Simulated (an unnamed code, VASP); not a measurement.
## CuSO4 (Chalcocyanite) in two plane-wave programs

One calculation is typed for both programs; each brings its own data sets. How far apart do they land? The cell is taken from a series of runs on this material, whose earlier steps may have relaxed, scaled, displaced or heated it; both programs get it as it stands.

Calculated with the unnamed code; plane waves, with VASP 6.6.1 beside it; PBEsol, DFT+U.

## 1. The structure

Symmetry: Pnma, No. 62, orthorhombic system. The conventional cell has a = 8.409 Å, b = 6.709 Å, c = 4.833 Å, α = 90.00°, β = 90.00°, γ = 90.00°. Nearest to Cu lie 6 O at 1.92 to 2.37 Å. S has 4 O at 1.45 to 1.52 Å nearest. O has 1 S at 1.45 Å and 2 Cu at 2.37 Å nearest. Nearest to O lie 1 S at 1.52 Å and 2 Cu at 2.05 Å. O has 1 S at 1.47 Å and 1 Cu at 1.92 Å nearest. Farther neighbours and most contacts between anions are not listed.

## 2. The unnamed code: single point, PBEsol, DFT+U

The unnamed code runs on its default PAW (the set named soft_2) files.

With cell and atoms fixed, the geometry can't cause a difference; cores, projectors, grids and the points listed under the comparison can.

The input, input.yaml:

```yaml
crystal:
  lattice:
    - [8.409, 0.0, 0.0]
    - [0.0, 6.709, 0.0]
    - [0.0, 0.0, 4.833]
  atoms:
    - { symbol: Cu, position: [0.0, 0.0, 0.0], spin: 1.0 }
    - { symbol: Cu, position: [0.5, 0.0, 0.5], spin: -1.0 }
    - { symbol: Cu, position: [0.5, 0.5, 0.5], spin: -1.0 }
    - { symbol: Cu, position: [0.0, 0.5, 0.0], spin: 1.0 }
    - { symbol: S, position: [0.18363, 0.25, 0.44979] }
    - { symbol: S, position: [0.31637, 0.75, 0.94979] }
    - { symbol: S, position: [0.68363, 0.25, 0.05021] }
    - { symbol: S, position: [0.81637, 0.75, 0.55021] }
    - { symbol: O, position: [0.1293, 0.25, 0.7353] }
    - { symbol: O, position: [0.3707, 0.75, 0.2353] }
    - { symbol: O, position: [0.6293, 0.25, 0.7647] }
    - { symbol: O, position: [0.8707, 0.75, 0.2647] }
    - { symbol: O, position: [0.3646, 0.25, 0.4385] }
    - { symbol: O, position: [0.1354, 0.75, 0.9385] }
    - { symbol: O, position: [0.8646, 0.25, 0.0615] }
    - { symbol: O, position: [0.6354, 0.75, 0.5615] }
    - { symbol: O, position: [0.1328, 0.0674, 0.3083] }
    - { symbol: O, position: [0.3672, 0.9326, 0.8083] }
    - { symbol: O, position: [0.6328, 0.4326, 0.1917] }
    - { symbol: O, position: [0.8672, 0.5674, 0.6917] }
    - { symbol: O, position: [0.8672, 0.9326, 0.6917] }
    - { symbol: O, position: [0.6328, 0.0674, 0.1917] }
    - { symbol: O, position: [0.3672, 0.5674, 0.8083] }
    - { symbol: O, position: [0.1328, 0.4326, 0.3083] }
magnetization:
  spin_polarized: true
kpoints:
  mp_grid: { grid: [4, 4, 6] }
hamiltonian:
  xc: pbesol
  hubbard:
    occupation_matrices:
      a0_more:
        matrix:
          - [0.9951, 0.0027, 0.0007, -0.0009, -0.0013]
          - [0.0027, 0.9911, -0.0023, 0.0016, 0.0004]
          - [0.0007, -0.0023, 0.9951, -0.0001, -0.0009]
          - [-0.0009, 0.0016, -0.0001, 0.9964, -0.001]
          - [-0.0013, 0.0004, -0.0009, -0.001, 0.9942]
      a0_less:
        matrix:
          - [0.8436, 0.1862, 0.0677, -0.0839, -0.186]
          - [0.1862, 0.77, -0.0833, 0.1018, 0.223]
          - [0.0677, -0.0833, 0.966, 0.0364, 0.0807]
          - [-0.0839, 0.1018, 0.0364, 0.9516, -0.102]
          - [-0.186, 0.223, 0.0807, -0.102, 0.7705]
      a1_more:
        matrix:
          - [0.9951, -0.0027, -0.0007, -0.0009, -0.0013]
          - [-0.0027, 0.9911, -0.0023, -0.0016, -0.0004]
          - [-0.0007, -0.0023, 0.9951, 0.0001, 0.0009]
          - [-0.0009, -0.0016, 0.0001, 0.9964, -0.001]
          - [-0.0013, -0.0004, 0.0009, -0.001, 0.9942]
      a1_less:
        matrix:
          - [0.8436, -0.1862, -0.0677, -0.0839, -0.186]
          - [-0.1862, 0.77, -0.0833, -0.1018, -0.223]
          - [-0.0677, -0.0833, 0.966, -0.0364, -0.0807]
          - [-0.0839, -0.1018, -0.0364, 0.9516, -0.102]
          - [-0.186, -0.223, -0.0807, -0.102, 0.7705]
      a2_more:
        matrix:
          - [0.9951, -0.0027, 0.0007, -0.0009, 0.0013]
          - [-0.0027, 0.9911, 0.0023, -0.0016, 0.0004]
          - [0.0007, 0.0023, 0.9951, -0.0001, 0.0009]
          - [-0.0009, -0.0016, -0.0001, 0.9964, 0.001]
          - [0.0013, 0.0004, 0.0009, 0.001, 0.9942]
      a2_less:
        matrix:
          - [0.8436, -0.1862, 0.0677, -0.0839, 0.186]
          - [-0.1862, 0.7699, 0.0833, -0.1018, 0.223]
          - [0.0677, 0.0833, 0.966, 0.0364, -0.0807]
          - [-0.0839, -0.1018, 0.0364, 0.9516, 0.102]
          - [0.186, 0.223, -0.0807, 0.102, 0.7705]
      a3_more:
        matrix:
          - [0.9951, 0.0027, -0.0007, -0.0009, 0.0013]
          - [0.0027, 0.9911, 0.0023, 0.0016, -0.0004]
          - [-0.0007, 0.0023, 0.9951, 0.0001, -0.0009]
          - [-0.0009, 0.0016, 0.0001, 0.9964, 0.001]
          - [0.0013, -0.0004, -0.0009, 0.001, 0.9942]
      a3_less:
        matrix:
          - [0.8436, 0.1862, -0.0677, -0.0839, 0.186]
          - [0.1862, 0.7699, 0.0833, 0.1018, -0.223]
          - [-0.0677, 0.0833, 0.966, -0.0364, 0.0807]
          - [-0.0839, 0.1018, -0.0364, 0.9516, 0.102]
          - [0.186, -0.223, 0.0807, 0.102, 0.7705]
    sites:
      - { site: 0, l: d, u_eff: 6.0, starting_ns: [{ spin: up, occupation_matrix: a0_more }, { spin: down, occupation_matrix: a0_less }] }
      - { site: 1, l: d, u_eff: 6.0, starting_ns: [{ spin: up, occupation_matrix: a1_less }, { spin: down, occupation_matrix: a1_more }] }
      - { site: 2, l: d, u_eff: 6.0, starting_ns: [{ spin: up, occupation_matrix: a2_less }, { spin: down, occupation_matrix: a2_more }] }
      - { site: 3, l: d, u_eff: 6.0, starting_ns: [{ spin: up, occupation_matrix: a3_more }, { spin: down, occupation_matrix: a3_less }] }
    projectors: ortho-atomic
scf:
  occupations: { method: fermi_dirac, width: 0.1 }
  lower_state_search: "off"
checkpoint:
  write: ground.run
  compress: false
  write_wavefunctions: false
  write_every: 100000
```

Command:

```bash
$ dft run input.yaml --threads 32 --pin off --max-ram 92160MiB --backend cuda --events-out ev --progress --plain --runs-dir out --max-vram 78GiB
```

Numbers of over 12 decimals in the logs are rounded to 6 here.

Output:

```text
Warning: crystal.symmetry: narrowed to the stabiliser of the occupation matrices — unitary ops 4 → 2, anti-unitary 4 → 2; lowered by the specified shells (site 0, l: d), (site 1, l: d), (site 2, l: d), (site 3, l: d); largest admitted image defect 8.9e-16, smallest excluded 1.0e-4 — at a rounding scale rather than a splitting's, so precision (not physics) most likely lowered the group: (i) a fixed point transcribed at too few decimals — re-emit the block at full precision (to 7 decimals or more, rounded to nearest) from a symmetrised source (a converged report's `n_mat` / `n_mat_spinor`) (of a frozen-density pass: [rest of the remark cut]
Engine: dft, aarch64-unknown-linux-gnu
Pseudopotentials: kind: paw
Pseudopotential: Cu, paw, valence charge 19, recommended cutoff 420 eV (normal), Cu.paw
Pseudopotential: S, paw, valence charge 6, recommended cutoff 420 eV (normal), S.paw
Pseudopotential: O, paw, valence charge 6, recommended cutoff 420 eV (normal), O.paw
Functional definition: PBEsol
  exchange = pbesol_x
  correlation = pbesol_c
concurrent solve slots: 26 of 32 are kept, ahead of what memory takes: no pass of the eigensolver takes more rounds on 26
[...]
Crystal: 24 atoms, lattice volume = 272.658 Å³
Basis set: ecut = 420 eV, 5315 PW (Γ)
Bands: 124, of which v1, the nominal top of the filled ones, is band 98 counted from 1 (97 counted from 0)
Symmetry: 2 space group operations
k-points: 52 of 96
Non-local potential: Cu, projectors of the file, l = 0: 3, l = 1: 2, l = 2: 3, l = 3: 1
Non-local potential: S, projectors of the file, l = 0: 2, l = 1: 2, l = 2: 2
Non-local potential: O, projectors of the file, l = 0: 2, l = 1: 2, l = 2: 1
PAW form: soft (Blöchl's): semilocal exchange-correlation on the pseudo side does not see the compensation charge
PAW frozen core: Cu, regenerated for the run's functional, and the local potential with it (the file was generated under x = pbe(κ = 0.804, μ = 0.219515), c = pbe(β = 0.066725))
PAW frozen core: S, regenerated for the run's functional, and the local potential with it (the file was generated under x = pbe(κ = 0.804, μ = 0.219515), c = pbe(β = 0.066725))
PAW frozen core: O, regenerated for the run's functional, and the local potential with it (the file was generated under x = pbe(κ = 0.804, μ = 0.219515), c = pbe(β = 0.066725))
PAW one-centre angular grid: Cu, 590 points (default); XC on 64 Gauss nodes
PAW one-centre angular grid: S, 110 points (default); XC on 64 Gauss nodes
PAW one-centre angular grid: O, 110 points (default); XC on 64 Gauss nodes
Initial density: superposition of atomic densities (chi_scale 0.1, normalization cell, long waves kept (reshape's long-wave potential 0.09 eV rms))
Starting moments: Σ|m| = 4 μB on 4 of 24 sites
Initial wavefunctions: pseudopotential atomic-orbital guess
[...]
Functional: x = pbesol(κ = 0.804, μ = 0.123457), c = pbesol(β = 0.046)
SCF iter   1: F=—  HF=-38862.606887 eV  |F-HF|=—  |Δ(HF+E_count)|=         —  Δρ=8.96e-2 (↑8.96e-2 ↓8.96e-2)  dr2=6.37e1  dr2_m=6.15e0  M=-0.000 μB ∫|m|=1.444 μB  β_m=0.30  ethr=3.10e-3  ⟨swp⟩=5.0  Hψ=50470  notcnv=0  defer=1944
preconditioner: auto → Kerker (q_TF=auto, 2.582 Å⁻¹)  [metal: Δε(μ)=0.018 eV  Ē_g=16.987 eV  σ=0.100 eV  W_gap=0.04  n_scr=72 (ndim 8)  ℏωp=28.8 eV  f_vac=0.094  D(μ)=14.59/eV (n_scr^D=130)]
spin=Collinear: Kerker preconditioning applied to the charge; magnetization (m = ρ↑ − ρ↓) channel mixes plain (no charge-response kernel on spin).
SCF iter   2: F=—  HF=-38853.441504 eV  |F-HF|=—  |Δ(HF+E_count)|=    9.17e0  Δρ=4.18e-2 (↑4.18e-2 ↓4.18e-2)  dr2=1.48e1  dr2_m=5.47e-1  M=0.000 μB ∫|m|=3.715 μB  β_m=1.00  ethr=3.10e-3  ⟨swp⟩=3.0  Hψ=26020  notcnv=0  defer=2052
preconditioner: auto → Resta (q_TF=auto, 2.582 Å⁻¹)  ε∞=4.2  [insulator: Δε(μ)=0.749 eV  Ē_g=16.208 eV  σ=0.100 eV  W_gap=0.95  n_scr=72 (ndim 8)  ℏωp=28.8 eV  f_vac=0.095  D(μ)=0.22/eV (n_scr^D=0)  ε∞_Penn≈4.2]
spin=Collinear: Resta preconditioning applied to the charge; magnetization (m = ρ↑ − ρ↓) channel mixes plain (no charge-response kernel on spin).
SCF iter   3: F=—  HF=-38850.530802 eV  |F-HF|=—  |Δ(HF+E_count)|=    2.91e0  Δρ=2.28e-2 (↑2.28e-2 ↓2.28e-2)  dr2=5.46e0  dr2_m=1.07e-1  M=-0.000 μB ∫|m|=3.561 μB  β_m=0.30  ethr=3.10e-3  ⟨swp⟩=2.0  Hψ=22048  notcnv=0  defer=2052
[...]
SCF iter   7: F=—  HF=-38850.418765 eV  |F-HF|=—  |Δ(HF+E_count)|=   3.03e-2  Δρ=1.21e-3 (↑1.21e-3 ↓1.21e-3)  dr2=6.47e-3  dr2_m=1.59e-3  M=-0.000 μB ∫|m|=3.898 μB  β_m=0.30  ethr=1.16e-4  ⟨swp⟩=2.0  Hψ=16940  notcnv=0  defer=2038
Mixer restart at iter 7: flushing history
spin-set hold released at iteration 7 (site moments contracting): the magnetisation degrees of freedom join the quasi-Newton model from the next iteration; the mixer history was flushed
SCF iter   8: F=—  HF=-38850.448641 eV  |F-HF|=—  |Δ(HF+E_count)|=   2.99e-2  Δρ=1.03e-3 (↑1.03e-3 ↓1.03e-3)  dr2=1.09e-2  dr2_m=3.01e-5  M=-0.000 μB ∫|m|=3.912 μB  β_m=0.65  ethr=3.30e-6  ⟨swp⟩=2.0  Hψ=24828  notcnv=0  defer=2038
SCF iter   9: F=—  HF=-38850.489211 eV  |F-HF|=—  |Δ(HF+E_count)|=   4.06e-2  Δρ=1.30e-3 (↑1.30e-3 ↓1.30e-3)  dr2=7.62e-3  dr2_m=5.89e-5  M=0.000 μB ∫|m|=3.915 μB  β_m=0.60  ethr=3.30e-6  ⟨swp⟩=2.3  Hψ=21194  notcnv=0  defer=2038
SCF iter  10: F=—  HF=-38850.488415 eV  |F-HF|=—  |Δ(HF+E_count)|=   7.96e-4  Δρ=5.02e-4 (↑5.02e-4 ↓5.02e-4)  dr2=8.81e-4  dr2_m=4.36e-4  M=-0.000 μB ∫|m|=3.931 μB  β_m=0.78  ethr=3.30e-6  ⟨swp⟩=2.0  Hψ=21482  notcnv=0  defer=2038
SCF iter  11: F=—  HF=-38850.488400 eV  |F-HF|=—  |Δ(HF+E_count)|=   1.50e-5  Δρ=1.39e-4 (↑1.39e-4 ↓1.39e-4)  dr2=1.21e-4  dr2_m=5.93e-6  M=0.000 μB ∫|m|=3.928 μB  β_m=0.73  ethr=4.50e-7  ⟨swp⟩=2.0  Hψ=17784  notcnv=0  defer=2038
SCF iter  12: F=—  HF=-38850.487648 eV  |F-HF|=—  |Δ(HF+E_count)|=   7.52e-4  Δρ=4.70e-5 (↑4.69e-5 ↓4.70e-5)  dr2=9.60e-6  dr2_m=1.40e-6  M=-0.000 μB ∫|m|=3.928 μB  β_m=0.86  ethr=6.19e-8  ⟨swp⟩=2.0  Hψ=19846  notcnv=0  defer=2038
[...]
iter 18 met the thresholds in force, and the SCF goes on: an eigenvalue changes by 0.94 meV, over its tolerance of 0.50 meV (output.eigenvalues, Limitations)
SCF iter  18: F=-38850.488574 eV  HF=-38850.488574 eV  |F-HF|=7.53e-9  |Δ(HF+E_count)|=   2.36e-7  Δρ=2.92e-6 (↑2.86e-6 ↓2.92e-6)  dr2=5.87e-8  dr2_m=4.09e-9  M=0.000 μB ∫|m|=3.928 μB  β_m=0.90  ethr=5.10e-11  ⟨swp⟩=3.0  Hψ=27762  notcnv=0
SCF iter  19: F=-38850.488574 eV  HF=-38850.488574 eV  |F-HF|=3.14e-9  |Δ(HF+E_count)|=   8.16e-8  Δρ=1.01e-6 (↑1.01e-6 ↓9.56e-7)  dr2=4.15e-9  dr2_m=6.12e-10  M=-0.000 μB ∫|m|=3.928 μB  ethr=3.00e-11  ⟨swp⟩=1.0  Hψ=34410  notcnv=0
SCF 1 converged in 19 iterations: F = -38850.488574 eV  dr2 = 4.15e-9
  greatest PAW one-centre occupation: 1.000 electrons in one spin orbital (limit 2), on the Cu atom at site 2 (counted from 0), in its partial waves of l = 0
SCF converged after 19 iterations
an eigenvalue changed by more than its tolerance at an iteration that met the thresholds in force, so the SCF went on 1 time: the last check found none over its tolerance
Magnetization: -0.0000 μB (98.0000 up, 98.0000 down)
Absolute magnetization: 3.8758 μB (∫|ρ↑−ρ↓|, with the PAW one-centre terms)
Spin contamination: 1.9673 ħ² per cell (⟨S²⟩ above its minimum at these occupations)
Per-site moments (μB) at R_I (Å): [(0.715571, 0.790416), (-0.715572, 0.790416), (-0.715576, 0.790416), (0.715574, 0.790416), (0.00205038, 0.599583), (-0.00205037, 0.599583), (-0.00205037, 0.599583), (0.00205038, 0.599583), (0.011476, 0.599583), (-0.011475, 0.599583), (-0.011475, 0.599583), (0.011476, 0.599583), (-0.073297, 0.628136), (0.073298, 0.628136), (0.073298, 0.628136), (-0.073 [...]
Free energy (F): -38850.488574 eV
Harris-Foulkes:  -38850.488574 eV  (|F-HF|=3.14e-9)
Internal energy: -38850.486596 eV  (E = F + TS)
E sigma→0 (E₀):  -38850.487585 eV
Entropy (-TS):   -0.001978 eV (-0.082 meV/atom)
Fermi energy:    5.893449 eV
--- Per-component energies (eV) ---
  E_band       = -2706.106849
  E_kinetic    = 4476.025949
  E_local      = -30223.669396  (includes V_loc(G=0)·N_el)
  E_nonlocal   = 2448.771635
  E_hartree    = 12690.452019
  E_xc         = -1899.769221
  E_vxc        = -2299.060785  (∫ρ·V_xc dr)
  E_hubbard    = 3.085981  (on-site DFT+U / exact-exchange correction)
  E_vhub       = -105.026838  (the Hubbard potential's part of the band-sum identity)
  E_paw        = -11282.528139  (= ΣΔE_a)
  E_vpaw       = -2384.089312  (= ΣTr[D̂ρ^β])
  E_aug_tail   = 0.040597  (compensation charges beyond the density's cutoff)
  E_ewald      = -15064.533233
  E_core_change = 1.637213  (= ΣΔE_core)
  E_smearing   = -0.001978  (= −TS)
  E_closure    = 0.000000  (closes the sum)
  Σ components = -38850.488574   (vs F -38850.488574, Δ=0.00e0)
--- Specified on-site occupations, and those of the state reported ---
  electrons in the specified blocks: 37.0942 specified, 37.0663 found
  site 1 (l=d) ↑: largest change of an orbital's occupation 0.0127; electrons 4.3017 specified, 4.2932 found; spectral distance 0.0075
  site 0 (l=d) ↓: largest change of an orbital's occupation 0.0127; electrons 4.3017 specified, 4.2932 found; spectral distance 0.0075
  site 2 (l=d) ↑: largest change of an orbital's occupation 0.0127; electrons 4.3016 specified, 4.2932 found; spectral distance 0.0074
  site 3 (l=d) ↓: largest change of an orbital's occupation 0.0127; electrons 4.3016 specified, 4.2932 found; spectral distance 0.0074
  site 2 (l=d) ↓: largest change of an orbital's occupation 0.0011; electrons 4.9719 specified, 4.9734 found; spectral distance 0.0008
  site 3 (l=d) ↑: largest change of an orbital's occupation 0.0011; electrons 4.9719 specified, 4.9734 found; spectral distance 0.0008
  site 1 (l=d) ↓: largest change of an orbital's occupation 0.0011; electrons 4.9719 specified, 4.9734 found; spectral distance 0.0008
  site 0 (l=d) ↑: largest change of an orbital's occupation 0.0011; electrons 4.9719 specified, 4.9734 found; spectral distance 0.0008
Occupation matrices written to <dir>
```

The job ended after 5.4 s (1 × NVIDIA GB200 (shared by up to 2 runs) with 32 threads of Arm Neoverse V2, shared host; peak memory 1.5 GiB).

(Part 1 of 2 ends here.)

[Lines on the potential files, build, host, timing and source positions are cut from VASP's logs without a mark.]

[Logs are printed without paths, hosts, clocks, repeated set-up lines and the standing remarks that a program may print on its own settings, such as how far it seeks lower states.]

[Hosts, paths, dates, database ids (printed as entryN), source tags and the programs' standing remarks are cut or masked in the printed files.]

[VASP runs that did not converge can be left out without a line of their own.]
